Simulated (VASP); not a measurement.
Wanted: the native input for a VASP 6.6.1 run.

```
Task                   : single point
Functional             : r2SCAN
Potentials or basis    : VASP PAW PBE potentials, release 64 (Mn_pv, Au)
Cutoff                 : 520 eV
k mesh                 : 7 × 7 × 7
Occupations            : fermi-dirac, width 0.1 eV
Spin                   : collinear spin, ferromagnetic start
Starting moments       : [5.2, 0.0] μB
Dipole correction      : no
Further INCAR settings : ALGO = Normal; EDIFF = 1e-06; NBANDS = 23
```

MnAu:

```
CELL_PARAMETERS angstrom
3.16440 0.00000 0.00000
0.00000 3.16440 0.00000
0.00000 0.00000 3.16440
ATOMIC_POSITIONS crystal
Mn 0.50000 0.50000 0.50000
Au 0.00000 0.00000 0.00000
```

One way to write it, as run:

POSCAR

```
MnAu
1.0
    3.1644046045      0.0000000000      0.0000000000
    0.0000000000      3.1644046045      0.0000000000
    0.0000000000      0.0000000000      3.1644046045
Mn Au
1 1
Direct
    0.5000000000      0.5000000000      0.5000000000
    0.0000000000      0.0000000000      0.0000000000
```

INCAR.step1

```
  PREC = Accurate
  ENCUT = 520
  ISMEAR = -1
  SIGMA = 0.1
  LREAL = False
  LASPH = True
  NELM = 150
  ISPIN = 2
  MAGMOM = 5.2 0
  LMAXMIX = 4
  NBANDS = 23
  GGA = PE
  ALGO = Normal
  EDIFF = 1E-4
  LWAVE = True
  LCHARG = False
```

INCAR.step2

```
  PREC = Accurate
  ENCUT = 520
  EDIFF = 1E-6
  ISMEAR = -1
  SIGMA = 0.1
  LREAL = False
  LASPH = True
  NELM = 150
  ALGO = Normal
  ISIF = 2
  LWAVE = False
  LCHARG = False
  ISPIN = 2
  MAGMOM = 5.2 0
  LORBIT = 11
  LMAXMIX = 4
  METAGGA = R2SCAN
  LMIXTAU = True
  NBANDS = 23
  ISTART = 1
```

KPOINTS

```
regular mesh
0
Gamma
  7 7 7
```

Potentials or basis: VASP PAW PBE potentials, release 64 (Mn_pv, Au).

The run is started by

```sh
$ cat potpaw_PBE.64/Mn_pv/POTCAR potpaw_PBE.64/Au/POTCAR > POTCAR
$ cp INCAR.step1 INCAR
$ mpirun -np 1 vasp_std > vasp.out
$ cp INCAR.step2 INCAR
$ mpirun -np 1 vasp_std > vasp.out
```

Results of the run:

```yaml
Pressure: 6.3 GPa
Net_moment: 4.33 μB per cell
Site_moments: Mn +4.15; Au +0.06 μB
Valence_electrons_inside_the_program's_atomic_spheres: Mn 11.43; Au 9.82
```

Caveat: the cell stands under pressure; the PAW data sets were made with another functional, which shifts forces and pressure a little.

Run time: 88 s on 1 thread of Intel Xeon 8259CL, on a shared host, peak memory 0.17 GiB.
